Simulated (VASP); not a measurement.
# Y2C (R-3m) in VASP: notebook, part 2 of 2

VASP 6.6.1.

**6. Single point, PBE**

INCAR

```
PREC = Accurate
ENCUT = 900
EDIFF = 1E-8
ISMEAR = 0
SIGMA = 0.02
LREAL = False
LASPH = True
NELM = 100
ALGO = Normal
ISIF = 2
LWAVE = False
LCHARG = False
GGA = PE
NBANDS = 20
ADDGRID = False
```

KPOINTS

```
regular mesh
0
Gamma
  8 8 8
```

POSCAR

```
Y2C
1.0
    1.8124150000      1.0463982881      5.9880000000
   -1.8124150000      1.0463982881      5.9880000000
    0.0000000000     -2.0927965763      5.9880000000
Y C
2 1
Direct
    0.7420700000      0.7420700000      0.7420700000
    0.2579300000      0.2579300000      0.2579300000
    0.0000000000      0.0000000000      0.0000000000
```

Potentials or basis: VASP PAW PBE potentials, release 64 (Y_sv, C).

The run is started by

```console
$ cat potpaw_PBE.64/Y_sv/POTCAR potpaw_PBE.64/C/POTCAR > POTCAR
$ mpirun -np 1 vasp_std > vasp.out
```

OUTCAR:

```text
PREC = Accurate
   ENCUT = 900
   EDIFF = 1E-8
   ISMEAR = 0
   LREAL = False
   LASPH = True
   NELM = 100
   ISIF = 2
   GGA = PE

 ion  position               nearest neighbor table
   1  0.742  0.742  0.742-   3 2.49   3 2.49   3 2.49   2 3.42   2 3.42   2 3.42   2 3.89   2 3.89
                             2 3.89
   2  0.258  0.258  0.258-   3 2.49   3 2.49   3 2.49   1 3.42   1 3.42   1 3.42   1 3.89   1 3.89
                             1 3.89
   3  0.000  0.000  0.000-   1 2.49   1 2.49   2 2.49   2 2.49   1 2.49   2 2.49

  LATTYP: Found a trigonal (rhomboedric) cell.
 ALAT       =     6.3431807092
 COS(alpha) =     0.8367207025

  Lattice vectors:

 A1 = (   1.8124150000,   1.0463982881,   5.9880000000)
 A2 = (  -1.8124150000,   1.0463982881,   5.9880000000)
 A3 = (   0.0000000000,  -2.0927965763,   5.9880000000)

Analysis of symmetry for initial positions (statically):
=====================================================================
 Subroutine PRICEL returns:
 Original cell was already a primitive cell.

 Routine SETGRP: Setting up the symmetry group for a
 trigonal (rhombohedral) supercell.

 Subroutine GETGRP returns: Found 12 space group operations
 (whereof 12 operations were pure point group operations)
 out of a pool of 12 trial point group operations.

The static configuration has the point symmetry D_3d.

Analysis of symmetry for dynamics (positions and initial velocities):
=====================================================================
 Subroutine PRICEL returns:
 Original cell was already a primitive cell.

 Routine SETGRP: Setting up the symmetry group for a
 trigonal (rhombohedral) supercell.

 Subroutine GETGRP returns: Found 12 space group operations
 (whereof 12 operations were pure point group operations)
 out of a pool of 12 trial point group operations.

The dynamic configuration has the point symmetry D_3d.

 Subroutine INISYM returns: Found 12 space group operations
 (whereof 12 operations are pure point group operations),
 and found     1 'primitive' translations

----------------------------------------------------------------------------------------

                                     Primitive cell

  volume of cell :      68.1377

  direct lattice vectors                    reciprocal lattice vectors
     1.812415000  1.046398288  5.988000000     0.275875007  0.159276509  0.055666889
    -1.812415000  1.046398288  5.988000000    -0.275875007  0.159276509  0.055666889
     0.000000000 -2.092796576  5.988000000     0.000000000 -0.318553019  0.055666889

  length of vectors
     6.343180709  6.343180709  6.343180709     0.323380315  0.323380315  0.323380315

  position of ions in fractional coordinates (direct lattice)
     0.742070000  0.742070000  0.742070000
     0.257930000  0.257930000  0.257930000
     0.000000000  0.000000000  0.000000000

  ion indices of the primitive-cell ions
   primitive index   ion index
                 1           1
                 2           2
                 3           3

----------------------------------------------------------------------------------------

 KPOINTS: regular mesh

Automatic generation of k-mesh.
 Grid dimensions read from file:
 generate k-points for:    8    8    8

 Generating k-lattice:

  Cartesian coordinates                     Fractional coordinates (reciprocal lattice)
     0.034484376  0.019909564  0.006958361     0.125000000  0.000000000  0.000000000
    -0.034484376  0.019909564  0.006958361     0.000000000  0.125000000  0.000000000
     0.000000000 -0.039819127  0.006958361     0.000000000  0.000000000  0.125000000

  Length of vectors
     0.040422539  0.040422539  0.040422539

  Shift w.r.t. Gamma in fractional coordinates (k-lattice)
     0.000000000  0.000000000  0.000000000

 Subroutine IBZKPT returns following result:
 ===========================================

 Found     65 irreducible k-points:

 Following reciprocal coordinates:
            Coordinates               Weight
  0.000000  0.000000  0.000000      1.000000
  0.125000 -0.000000  0.000000      6.000000
  0.250000 -0.000000  0.000000      6.000000
  0.375000 -0.000000  0.000000      6.000000
  0.500000 -0.000000  0.000000      3.000000
  0.125000  0.125000  0.000000      6.000000
[... 16 lines left out ...]
  0.250000  0.125000  0.125000      6.000000
  0.375000  0.125000  0.125000      6.000000
 [... further k-points ...]
   k-points           NKPTS =     65   k-points in BZ     NKDIM =     65   number of bands    NBANDS=     20
   number of dos      NEDOS =    301   number of ions     NIONS =      3
   total plane-waves  NPLWV = 262144
   dimension x,y,z NGX =    64 NGY =   64 NGZ =   64
   dimension x,y,z NGXF=   128 NGYF=  128 NGZF=  128
   ions per type =               2   1
   NGX,Y,Z   is equivalent  to a cutoff of  16.77, 16.77, 16.77 a.u.
   NGXF,Y,Z  is equivalent  to a cutoff of  33.55, 33.55, 33.55 a.u.
 SYSTEM =  unknown system
   PREC   = accura    normal or accurate (medium, high low for compatibility)
   ISTART =      0    job   : 0-new  1-cont  2-samecut
   ICHARG =      2    charge: 1-file 2-atom 10-const
   ISPIN  =      1    spin polarized calculation?
   LNONCOLLINEAR =      F non collinear calculations
   LSORBIT =      F    spin-orbit coupling
   LASPH  =      T    aspherical Exc in radial PAW
   ENCUT  =  900.0 eV  66.15 Ry    8.13 a.u.  15.52 15.52 15.52*2*pi/ulx,y,z
   NELM   =    100;   NELMIN=  2; NELMDL= -5     # of ELM steps
   EDIFF  = 0.1E-07   stopping-criterion for ELM
   LREAL  =      F    real-space projection
   EDIFFG = 0.1E-06   stopping-criterion for IOM
   NSW    =      0    number of steps for IOM
   IBRION =     -1    ionic relax: 0-MD 1-quasi-New 2-CG
   NFREE  =      0    steps in history (QN), initial steepest desc. (CG)
   ISIF   =      2    stress and relaxation
   ISYM   =      2    0-nonsym 1-usesym 2-fastsym
   POTIM  = 0.5000    time-step for ionic-motion
   TEBEG  =    0.0;   TEEND  =   0.0 temperature during run
   PSTRESS=    0.0 pullay stress
   NELECT =      26.0000    total number of electrons
   NUPDOWN=      -1.0000    fix difference up-down
   EMIN   =  10.00;   EMAX   =-10.00  energy-range for DOS
   EFERMI =   0.00;   METHOD = LEGACY
   ISMEAR =     0;   SIGMA  =   0.02  broadening in eV -4-tet -1-fermi 0-gaus
   EFERMI_NEDOS =   21; number of points for ismear=-14 and -15
   IALGO  =     38    algorithm
   IMIX   =      4    mixing-type and parameters
     AMIX     =   0.40;   BMIX     =  1.00
     AMIX_MAG =   1.60;   BMIX_MAG =  1.00
  volume/ion in A,a.u.               =      22.71       153.27
  Fermi-wavevector in a.u.,A,eV,Ry     =   1.187417  2.243893 19.183669  1.409960
  Thomas-Fermi vector in A             =   2.323569
   LORBIT       =      0    0 simple, 1 ext, 2 COOP (PROOUT), +10 PAW based schemes
   GGA     = PE    functional components
   LHFCALC =     F    Hartree Fock is set to
   AEXX    =    0.0000 exact exchange contribution
   IVDW    =     0    specifies the selected vdW correction
   LEPSILON=     F    determine dielectric tensor
   LRPA    =     F    only Hartree local field effects (RPA)
 non-spin polarized calculation
 Gauss-broadening in eV      SIGMA  =   0.02
  energy-cutoff  :      900.00
  volume of cell :       68.14
 maximum number of plane-waves:      4219
 NGX is ok and might be reduce to    64
   NGX = 31   NGY = 31   NGZ = 31

 number of electron      26.0000000 magnetization

 Free energy of the ion-electron system (eV)
  ---------------------------------------------------
  ext. energy  EPLUGINS =         0.00000000
  ---------------------------------------------------
  free energy    TOTEN  =       -23.00430751 eV

  energy without entropy =      -23.00382194  energy(sigma->0) =      -23.00406472

 E-fermi :   3.2928     XC(G=0):  -9.8632

 val. band max:        3.2900250830   @ k =  -0.2500   0.5000   0.2500
 cond. band min:       3.3284812260   @ k =  -0.3750   0.2500   0.2500
 fundamental gap:      0.0384561431
 Fermi energy:         3.2928286169

 k-point     1 :       0.0000    0.0000    0.0000
  band No.  band energies     occupation
      1     -38.7219      2.00000
      2     -38.6496      2.00000
      3     -19.0695      2.00000
      4     -18.5494      2.00000
      5     -18.5494      2.00000
      6     -18.4767      2.00000
[... 541 lines left out ...]
     19       7.9134      0.00000
     20       8.0006      0.00000

 [... further k-points ...]

------------------------ aborting loop because EDIFF is reached ----------------------------------------

  FORCE on cell =-STRESS in cart. coord.  units (eV):
  Direction    XX          YY          ZZ          XY          YZ          ZX
  --------------------------------------------------------------------------------------
  -------------------------------------------------------------------------------------
  Total       -0.3825656     -0.3825656      0.4543837      0.0000000     -0.0000000      0.0000000
  in kB       -8.9955721     -8.9955721     10.6842880      0.0000000     -0.0000000      0.0000000
  external PRESSURE =      -2.4356187 kB  Pullay stress =       0.0000000 kB

 VOLUME and BASIS-vectors are now :
 -----------------------------------------------------------------------------
  energy-cutoff  :      900.00
  volume of cell :       68.14
      direct lattice vectors                 reciprocal lattice vectors
     1.812415000  1.046398288  5.988000000     0.275875007  0.159276509  0.055666889
    -1.812415000  1.046398288  5.988000000    -0.275875007  0.159276509  0.055666889
     0.000000000 -2.092796576  5.988000000     0.000000000 -0.318553019  0.055666889

 POSITION                                       TOTAL-FORCE (eV/Angst)
 -----------------------------------------------------------------------------------
      0.00000     -0.00000     13.33055         0.000000      0.000000     -0.342411
      0.00000     -0.00000      4.63345         0.000000     -0.000000      0.342411
      0.00000      0.00000      0.00000         0.000000      0.000000     -0.000000
 -----------------------------------------------------------------------------------
    total drift:                               -0.000000     -0.000000      0.000000

  FREE ENERGIE OF THE ION-ELECTRON SYSTEM (eV)
  ---------------------------------------------------
  free  energy   TOTEN  =       -23.0043075058 eV

  energy  without entropy=      -23.0038219421  energy(sigma->0) =      -23.00406472
```

It took 9.2 min on 1 thread of Intel Xeon Platinum 8488C (Sapphire Rapids), shared host; peak memory 0.74 GiB.

What came out:

| Item | Value |
| --- | --- |
| Free energy | -23.0043 eV |
| Pressure | -0.2 GPa |
| Largest force | 0.342 eV/Å |
| Band gap on the k mesh | none (metal or under the smearing width) |

Forces on the atoms (eV/Å):
```
Y    0.000  0.000 -0.342
Y    0.000  0.000  0.342
C    0.000  0.000  0.000
```

Levels at points of the mesh, in eV from the Fermi level:
```csv
k point,band 9,band 10,band 11,band 12,band 13,band 14,band 15,band 16,band 17,band 18
"(0.00, 0.00, 0.00)",-9.15,-3.27,-1.89,-1.23,-1.23,2.15,2.15,2.31,3.97,3.97
"(0.50, 0.00, 0.00)",-8.47,-2.78,-1.47,-1.05,-0.20,-0.08,0.92,3.45,3.68,4.35
"(0.50, 0.50, 0.00)",-8.49,-3.15,-1.33,-1.16,-0.38,-0.07,1.45,3.76,4.22,5.24
"(0.50, 0.50, 0.50)",-9.01,-3.91,-1.16,-1.16,-0.51,1.03,2.39,2.39,3.80,3.80
```

**7. The runs side by side**

| level | potentials or basis | k mesh | cutoff (eV) | smearing | mesh quality | gap on the mesh (eV) | pressure (GPa) | largest force (eV/Å) |
| --- | --- | --- | --- | --- | --- | --- | --- | --- |
| LDA | VASP PAW LDA potentials, release 64 (Y_sv, C) | 9 × 9 × 9 | 520 | gaussian 0.1 eV | not flagged | none | -5.2 | 0.70 |
| PBE | VASP PAW PBE potentials, release 64 (Y_sv_GW, C_GW) | 4 × 4 × 4 | 450 | gaussian 0.02 eV | coarse | none | - | 0.47 |
| PBE | VASP PAW PBE potentials, release 64 (Y_sv, C) | 8 × 8 × 8 | 900 | gaussian 0.02 eV | not flagged | none | -0.2 | 0.34 |

Alike in all rows: task single point; no spin polarisation; cell as given.

Caveats: some runs use coarse meshes; the cutoff is under 1.25 times the usual one of these potentials, so pressure, stress and relaxed cells hold a basis-set (Pulay) error (some runs).

Absolute energies hang on the potentials; compare differences alone.
